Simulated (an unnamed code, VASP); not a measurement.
# Mg2Te3O8 (C2/c) in two plane-wave programs

Aim: how closely do two programs agree when they are given the same cell, functional and k mesh? The structure shown is the start of the unnamed-code relaxation below; VASP solves that cell, so the two are compared at the walk's first step.

Program: the unnamed code. Level of theory: plane waves, with VASP 6.6.1 beside it; r2SCAN. Results are calculated unless marked as measured.

## 1. Set-up

Symmetry: C2/c, No. 15, monoclinic system. The conventional cell has a = 12.598 Å, b = 5.219 Å, c = 11.584 Å, α = 90.00°, β = 98.43°, γ = 90.00°. Nearest to Mg lie 6 O at 2.03 to 2.26 Å. Nearest to Te lie 4 O at 1.87 to 2.10 Å. Te has 4 O at 1.88 to 2.32 Å nearest. Nearest to O lie 2 Te at 1.93 to 2.32 Å and 2 Mg at 2.16 to 2.26 Å. Nearest to O lie 2 Te at 1.96 to 2.10 Å and 1 Mg at 2.13 Å. O has 1 Te at 1.87 Å and 1 Mg at 2.03 Å nearest. Farther neighbours and most contacts between anions are not listed.

## 2. The unnamed code: relaxation, r2SCAN

The unnamed code runs on its PAW soft_1 files.

The two programs are compared at the cell with which this relaxation starts, whose forces are those of its first step.

Contents of input.yaml:

```yaml
crystal:
  lattice:
    - [6.2991219, -2.6095744, 0.0]
    - [6.2991219, 2.6095744, 0.0]
    - [-1.6982204, 0.0, 11.4586834]
  atoms:
    - { symbol: Mg, position: [0.42440933, 0.03983922, 0.35250792] }
    - { symbol: Mg, position: [0.96016078, 0.57559067, 0.14749208] }
    - { symbol: Mg, position: [0.57559067, 0.96016078, 0.64749208] }
    - { symbol: Mg, position: [0.03983922, 0.42440933, 0.85250792] }
    - { symbol: Te, position: [0.83857884, 0.16142116, 0.25] }
    - { symbol: Te, position: [0.16142116, 0.83857884, 0.75] }
    - { symbol: Te, position: [0.0536654, 0.67443506, 0.44383736] }
    - { symbol: Te, position: [0.32556494, 0.9463346, 0.05616264] }
    - { symbol: Te, position: [0.9463346, 0.32556494, 0.55616264] }
    - { symbol: Te, position: [0.67443506, 0.0536654, 0.94383736] }
    - { symbol: O, position: [0.74634719, 0.72731446, 0.47327599] }
    - { symbol: O, position: [0.27268554, 0.25365281, 0.02672401] }
    - { symbol: O, position: [0.25365281, 0.27268554, 0.52672401] }
    - { symbol: O, position: [0.72731446, 0.74634719, 0.97327599] }
    - { symbol: O, position: [0.75305086, 0.01819585, 0.36388971] }
    - { symbol: O, position: [0.98180415, 0.24694914, 0.13611029] }
    - { symbol: O, position: [0.24694914, 0.98180415, 0.63611029] }
    - { symbol: O, position: [0.01819585, 0.75305086, 0.86388971] }
    - { symbol: O, position: [0.98453922, 0.85481608, 0.14691779] }
    - { symbol: O, position: [0.14518392, 0.01546078, 0.35308221] }
    - { symbol: O, position: [0.01546078, 0.14518392, 0.85308221] }
    - { symbol: O, position: [0.85481608, 0.98453922, 0.64691779] }
    - { symbol: O, position: [0.15605008, 0.44479393, 0.30751712] }
    - { symbol: O, position: [0.55520607, 0.84394992, 0.19248288] }
    - { symbol: O, position: [0.84394992, 0.55520607, 0.69248288] }
    - { symbol: O, position: [0.44479393, 0.15605008, 0.80751712] }
basis:
  ecutwfc: 500
  xc_grid: 2
hamiltonian:
  xc: r2scan
  pseudopotentials: { kind: paw, paw: { folder: soft_1 } }
kpoints:
  mp_grid: { grid: [6, 6, 3] }
scf:
  occupations: { method: fermi_dirac, width: 0.01 }
  max_iter: 150
output:
  forces: true
  stress: true
relax:
  f_tol: 0.01
  max_steps: 60
  cell: {}
checkpoint:
  write: "../r2scan.run"
  compress: false
  write_wavefunctions: false
  write_every: 100000
```

Started as:

```
$ dft run input.yaml --threads 4 --pin off --max-ram 6594MiB --backend cpu --events-out ev --progress --plain --runs-dir out
```

Numbers of over 12 decimals in the logs are rounded to 6 here.

Log:

```text
Engine: dft, aarch64-unknown-linux-gnu
Pseudopotentials: kind: paw
Pseudopotential: Mg, paw, valence charge 10, recommended cutoff 500 eV (meta_gga), soft_1/Mg.paw
Pseudopotential: Te, paw, valence charge 16, recommended cutoff 500 eV (meta_gga), soft_1/Te.paw
Pseudopotential: O, paw, valence charge 6, recommended cutoff 500 eV (meta_gga), soft_1/O.paw
Functional definition: r2SCAN
  parameter k0 = 0.174
  parameter k1 = 0.065
  parameter a1 = 4.9479
  exchange = r2scan_x(k0 = k0, k1 = k1, a1 = a1)
  correlation = r2scan_c
Crystal: 26 atoms, lattice volume = 376.716 Å³
Basis set: ecut = 500 eV, 9593 PW (Γ), exchange–correlation on 100×100×180 points (8 copies of the dense FFT grid, shifted against one another)
Bands: 142, of which v1, the nominal top of the filled ones, is band 116 counted from 1 (115 counted from 0)
Symmetry: 4 space group operations
Space group: C2/c (ITA 15), of the structure as read, at distance tolerance 7.2e-5 Å
k-points: 34 of 108
Non-local potential: Mg, projectors of the file, l = 0: 3, l = 1: 2, l = 2: 1
Non-local potential: Te, projectors of the file, l = 0: 2, l = 1: 2, l = 2: 2, l = 3: 1
Non-local potential: O, projectors of the file, l = 0: 2, l = 1: 2, l = 2: 1
PAW form: soft (Blöchl's): semilocal exchange-correlation on the pseudo side does not see the compensation charge
PAW frozen core: Mg, regenerated for the run's functional (the file was generated under x = pbe(κ = 0.804, μ = 0.219515), c = pbe(β = 0.066725))
PAW frozen core: Te, regenerated for the run's functional (the file was generated under x = pbe(κ = 0.804, μ = 0.219515), c = pbe(β = 0.066725))
PAW frozen core: O, regenerated for the run's functional (the file was generated under x = pbe(κ = 0.804, μ = 0.219515), c = pbe(β = 0.066725))
PAW one-centre angular grid: Mg, 302 points (default); XC on 224 Gauss nodes
PAW one-centre angular grid: Te, 590 points (default); XC on 160 Gauss nodes
PAW one-centre angular grid: O, 302 points (default); XC on 160 Gauss nodes
Initial density: superposition of atomic densities (chi_scale 0.1, normalization cell, long waves kept (reshape's long-wave potential 0.06 eV rms))
Initial wavefunctions: pseudopotential atomic-orbital guess
Functional: x = r2scan, c = r2scan; τ floored in thin density (d = 2e-4 eV/Å³)
SCF iter   1: F=—  HF=-58778.272646 eV  |F-HF|=—  |Δ(HF+E_count)|=         —  Δρ=7.58e-2  dr2=2.27e1  dr2_τ=2.21e0  ethr=3.10e-3  ⟨swp⟩=6.0  Hψ=19299  notcnv=0  defer=150
preconditioner: auto → Resta (q_TF=auto, 2.517 Å⁻¹)  ε∞=3.3  [insulator: Δε(μ)=4.289 eV  Ē_g=14.822 eV  σ=0.010 eV  W_gap=1.00  n_scr=98 (ndim 8)  ℏωp=22.6 eV  f_vac=0.081  D(μ)=0.00/eV (n_scr^D=0)  ε∞_Penn≈3.3]
SCF iter   2: F=—  HF=-58775.806837 eV  |F-HF|=—  |Δ(HF+E_count)|=    2.47e0  Δρ=3.78e-2  dr2=3.69e0  dr2_τ=3.58e-1  ethr=3.10e-3  ⟨swp⟩=3.0  Hψ=9818  notcnv=0  defer=662
SCF iter   3: F=—  HF=-58776.097952 eV  |F-HF|=—  |Δ(HF+E_count)|=   2.91e-1  Δρ=1.35e-2  dr2=7.42e-1  dr2_τ=4.74e-2  ethr=1.59e-3  ⟨swp⟩=2.7  Hψ=7551  notcnv=0  defer=390
automatic band count: iteration 3 solves 134 bands in place of 142: the levels show a gap, and the empty bands left out lie too high to hold charge; the band table lists the bands solved (type scf.n_extra_bands for more)
SCF iter   4: F=—  HF=-58776.165792 eV  |F-HF|=—  |Δ(HF+E_count)|=   6.78e-2  Δρ=3.46e-3  dr2=3.80e-2  dr2_τ=3.10e-3  ethr=3.20e-4  ⟨swp⟩=3.0  Hψ=6761  notcnv=0  defer=390
SCF iter   5: F=—  HF=-58776.176453 eV  |F-HF|=—  |Δ(HF+E_count)|=   1.07e-2  Δρ=1.71e-3  dr2=9.26e-3  dr2_τ=1.04e-3  ethr=1.64e-5  ⟨swp⟩=3.3  Hψ=7903  notcnv=0  defer=387
SCF iter   6: F=—  HF=-58776.176044 eV  |F-HF|=—  |Δ(HF+E_count)|=   4.09e-4  Δρ=5.76e-4  dr2=1.19e-3  dr2_τ=9.11e-5  ethr=3.99e-6  ⟨swp⟩=2.3  Hψ=6772  notcnv=0  defer=387
SCF iter   7: F=—  HF=-58776.176403 eV  |F-HF|=—  |Δ(HF+E_count)|=   3.59e-4  Δρ=1.29e-4  dr2=7.62e-5  dr2_τ=3.65e-6  ethr=5.15e-7  ⟨swp⟩=2.0  Hψ=6338  notcnv=0  defer=387
SCF iter   8: F=—  HF=-58776.176621 eV  |F-HF|=—  |Δ(HF+E_count)|=   2.17e-4  Δρ=7.36e-5  dr2=1.87e-5  dr2_τ=1.70e-6  ethr=3.29e-8  ⟨swp⟩=2.0  Hψ=6504  notcnv=0  defer=387
SCF iter   9: F=—  HF=-58776.176622 eV  |F-HF|=—  |Δ(HF+E_count)|=   1.46e-6  Δρ=3.03e-5  dr2=3.27e-6  dr2_τ=2.98e-7  ethr=8.04e-9  ⟨swp⟩=2.0  Hψ=6549  notcnv=0  defer=387
SCF iter  10: F=—  HF=-58776.176623 eV  |F-HF|=—  |Δ(HF+E_count)|=   7.80e-7  Δρ=8.76e-6  dr2=3.12e-7  dr2_τ=9.75e-9  ethr=1.41e-9  ⟨swp⟩=2.0  Hψ=5983  notcnv=0  defer=387
[...]
SCF 1 converged in 11 iterations: F = -58776.176623 eV  dr2 = 4.31e-8
[...]
automatic band count: iteration 1 solves 134 bands in place of 142: the levels show a gap, and the empty bands left out lie too high to hold charge; the band table lists the bands solved (type scf.n_extra_bands for more)
preconditioner: auto → Resta (q_TF=auto, 2.513 Å⁻¹)  ε∞=4.0  [insulator: Δε(μ)=3.966 eV  Ē_g=12.953 eV  σ=0.010 eV  W_gap=1.00  n_scr=98 (ndim 8)  ℏωp=22.5 eV  f_vac=0.131  D(μ)=0.00/eV (n_scr^D=0)  ε∞_Penn≈4.0]
[...]
SCF iter   3: F=—  HF=-58776.181589 eV  |F-HF|=—  |Δ(HF+E_count)|=   1.78e-4  Δρ=5.44e-5  dr2=7.90e-6  dr2_τ=1.32e-6  ethr=2.16e-8  ⟨swp⟩=2.0  Hψ=8500  notcnv=0
[...]
SCF iter   2: F=—  HF=-58776.183493 eV  |F-HF|=—  |Δ(HF+E_count)|=   2.65e-4  Δρ=3.42e-5  dr2=1.63e-7  dr2_τ=1.70e-6  ethr=2.35e-10  ⟨swp⟩=3.0  Hψ=10973  notcnv=0
SCF iter   3: F=—  HF=-58776.183493 eV  |F-HF|=—  |Δ(HF+E_count)|=   7.97e-8  Δρ=5.51e-6  dr2=4.24e-8  dr2_τ=2.71e-8  ethr=7.04e-11  ⟨swp⟩=2.0  Hψ=7208  notcnv=0
SCF iter   4: F=—  HF=-58776.183493 eV  |F-HF|=—  |Δ(HF+E_count)|=   2.57e-9  Δρ=7.09e-7  dr2=1.43e-9  dr2_τ=2.54e-10  ethr=1.83e-11  ⟨swp⟩=2.0  Hψ=6783  notcnv=0
SCF iter   5: F=-58776.183493 eV  HF=-58776.183493 eV  |F-HF|=3.64e-11  |Δ(HF+E_count)|=  6.55e-11  Δρ=2.23e-7  dr2=1.99e-10  dr2_τ=2.20e-11  ethr=1.00e-12  ⟨swp⟩=4.3  Hψ=15977  notcnv=0
SCF 7 converged in 5 iterations: F = -58776.183493 eV  dr2 = 1.99e-10
relax step   7: F+E_penalty+E_count = -58776.18349308 eV  Δ(F+E_penalty+E_count) = -1.903e-3 eV  max|allowed force component| = 9.162e-3 eV/Å  Δτ_max = 0.0000 Å  P = +0.000 GPa  Ω = 380.269 Å³  stress off target by 1.02e-2 GPa  SCF on the basis re-selected at this cell (its energy is not comparable with the rows above)  (5 SCF iters)
basis re-selected at this cell: Δ(F+E_penalty+E_count) = -1.903e-3 eV, ΔP = -0.003 GPa vs the last step (what re-selecting the basis moved, of the pressure what is left beyond the Pulay correction that the steps carried, after the strain that the cell walked since its last selection, with what the two solves' SCF thresholds leave and, on support functions, any second-order correction that the steps lacked; it is no m [...]
SCF converged after 5 iterations
Free energy (F): -58776.183493 eV
Harris-Foulkes:  -58776.183493 eV  (|F-HF|=3.64e-11)
Internal energy: -58776.183493 eV  (E = F + TS)
E sigma→0 (E₀):  -58776.183493 eV
Fermi energy:    8.257683 eV
--- Per-component energies (eV) ---
  E_band       = -3369.947556
  E_kinetic    = 4053.845869
  E_local      = -24574.673468  (includes V_loc(G=0)·N_el)
  E_nonlocal   = 1987.423405
  E_hartree    = 10412.162286
  E_xc         = -1928.910170
  E_vxc        = -2455.284522  (∫ρ·V_xc dr)
  E_paw        = -32009.091747  (= ΣΔE_a)
  E_vpaw       = -3362.684144  (= ΣTr[D̂ρ^β])
  E_aug_tail   = 0.004324  (compensation charges beyond the density's cutoff)
  E_vtau       = 157.096648  (kinetic-family band-sum trace: ∫τ·v_τ [+ j·A + Jᵃ·Aᵃ] dr)
  E_ewald      = -16718.037342
  E_core_change = 1.093351  (= ΣΔE_core)
  E_smearing   = -0.000000  (= −TS)
  E_closure    = -0.000000  (closes the sum)
  Σ components = -58776.183493   (vs F -58776.183493, Δ=0.00e0)
--- Forces (eV/Å), atoms counted from 1 ---
  atom   1  Mg     0.00171237    -0.00001289    -0.00582111
  atom   2  Mg    -0.00171237    -0.00001289     0.00582111
  atom   3  Mg    -0.00171237     0.00001289     0.00582111
  atom   4  Mg     0.00171237     0.00001289    -0.00582111
  atom   5  Te     0.00000000     0.00513700     0.00000000
  atom   6  Te     0.00000000    -0.00513700     0.00000000
  atom   7  Te     0.00238453    -0.00706955    -0.00916151
  atom   8  Te    -0.00238453    -0.00706955     0.00916151
  atom   9  Te    -0.00238453     0.00706955     0.00916151
  atom  10  Te     0.00238453     0.00706955    -0.00916151
  atom  11  O      0.00149347     0.00118680    -0.00038199
  atom  12  O     -0.00149347     0.00118680     0.00038199
  atom  13  O     -0.00149347    -0.00118680     0.00038199
  atom  14  O      0.00149347    -0.00118680    -0.00038199
  atom  15  O      0.00295834     0.00279502     0.00071094
  atom  16  O     -0.00295834     0.00279502    -0.00071094
  atom  17  O     -0.00295834    -0.00279502    -0.00071094
  atom  18  O      0.00295834    -0.00279502     0.00071094
  atom  19  O     -0.00027250    -0.00321770     0.00178830
  atom  20  O      0.00027250    -0.00321770    -0.00178830
  atom  21  O      0.00027250     0.00321770    -0.00178830
  atom  22  O     -0.00027250     0.00321770     0.00178830
  atom  23  O      0.00037913     0.00067438     0.00418349
  atom  24  O     -0.00037913     0.00067438    -0.00418349
  atom  25  O     -0.00037913    -0.00067438    -0.00418349
  atom  26  O      0.00037913    -0.00067438     0.00418349
  max |Σ_I F_I| component: 3.47e-18 eV/Å
--- Stress (GPa, compression-positive) ---
        0.001187       0.000000       0.004733
        0.000000       0.008210       0.000000
        0.004734       0.000000      -0.008181
  P = ⅓ Tr σ = 0.0004 GPa (0.004 kbar)
--- Relaxed structure (6 steps of the walk, 6 accepted, 1 SCFs on fresh bases) ---
  F+E_penalty+E_count = -58776.18349308 eV   max|allowed force component| = 9.162e-3 eV/Å   (the final SCF, on the basis selected at the relaxed cell)
  cell:  # Å, volume = 380.2692 Å³
    - [6.323696, -2.616711, -0.00661658]
    - [6.323696, 2.616711, -0.00661658]
    - [-1.716882, 0.0, 11.492174]
  atoms:
    - { symbol: Mg, position: [0.423580, 0.040686, 0.352817] }
    - { symbol: Mg, position: [0.959314, 0.576420, 0.147183] }
    - { symbol: Mg, position: [0.576420, 0.959314, 0.647183] }
    - { symbol: Mg, position: [0.040686, 0.423580, 0.852817] }
    - { symbol: Te, position: [0.841056, 0.158944, 0.25] }
    - { symbol: Te, position: [0.158944, 0.841056, 0.75] }
    - { symbol: Te, position: [0.050866, 0.675751, 0.443204] }
    - { symbol: Te, position: [0.324249, 0.949134, 0.056796] }
    - { symbol: Te, position: [0.949134, 0.324249, 0.556796] }
    - { symbol: Te, position: [0.675751, 0.050866, 0.943204] }
    - { symbol: O, position: [0.745419, 0.728761, 0.473299] }
    - { symbol: O, position: [0.271239, 0.254581, 0.026701] }
    - { symbol: O, position: [0.254581, 0.271239, 0.526701] }
    - { symbol: O, position: [0.728761, 0.745419, 0.973299] }
    - { symbol: O, position: [0.752603, 0.018698, 0.363818] }
    - { symbol: O, position: [0.981302, 0.247397, 0.136182] }
    - { symbol: O, position: [0.247397, 0.981302, 0.636182] }
    - { symbol: O, position: [0.018698, 0.752603, 0.863818] }
    - { symbol: O, position: [0.986149, 0.853403, 0.147410] }
    - { symbol: O, position: [0.146597, 0.013851, 0.352590] }
    - { symbol: O, position: [0.013851, 0.146597, 0.852590] }
    - { symbol: O, position: [0.853403, 0.986149, 0.647410] }
    - { symbol: O, position: [0.153123, 0.445614, 0.307621] }
    - { symbol: O, position: [0.554386, 0.846877, 0.192379] }
    - { symbol: O, position: [0.846877, 0.554386, 0.692379] }
    - { symbol: O, position: [0.445614, 0.153123, 0.807621] }
```

Run time: 4.3 min. Hardware: 4 threads of Arm Neoverse V2, shared host; peak memory 2.8 GiB.

[end of part 1 of 2]

[Lines on the potential files, build, host, timing and source positions are cut from VASP's logs without a mark.]

[Logs are printed without paths, hosts, clocks, repeated set-up lines and the standing remarks that a program may print on its own settings, such as how far it seeks lower states.]

[Hosts, paths, dates, database ids (printed as entryN), source tags and the programs' standing remarks are cut or masked in the printed files.]

[VASP runs that did not converge can be left out without a line of their own.]
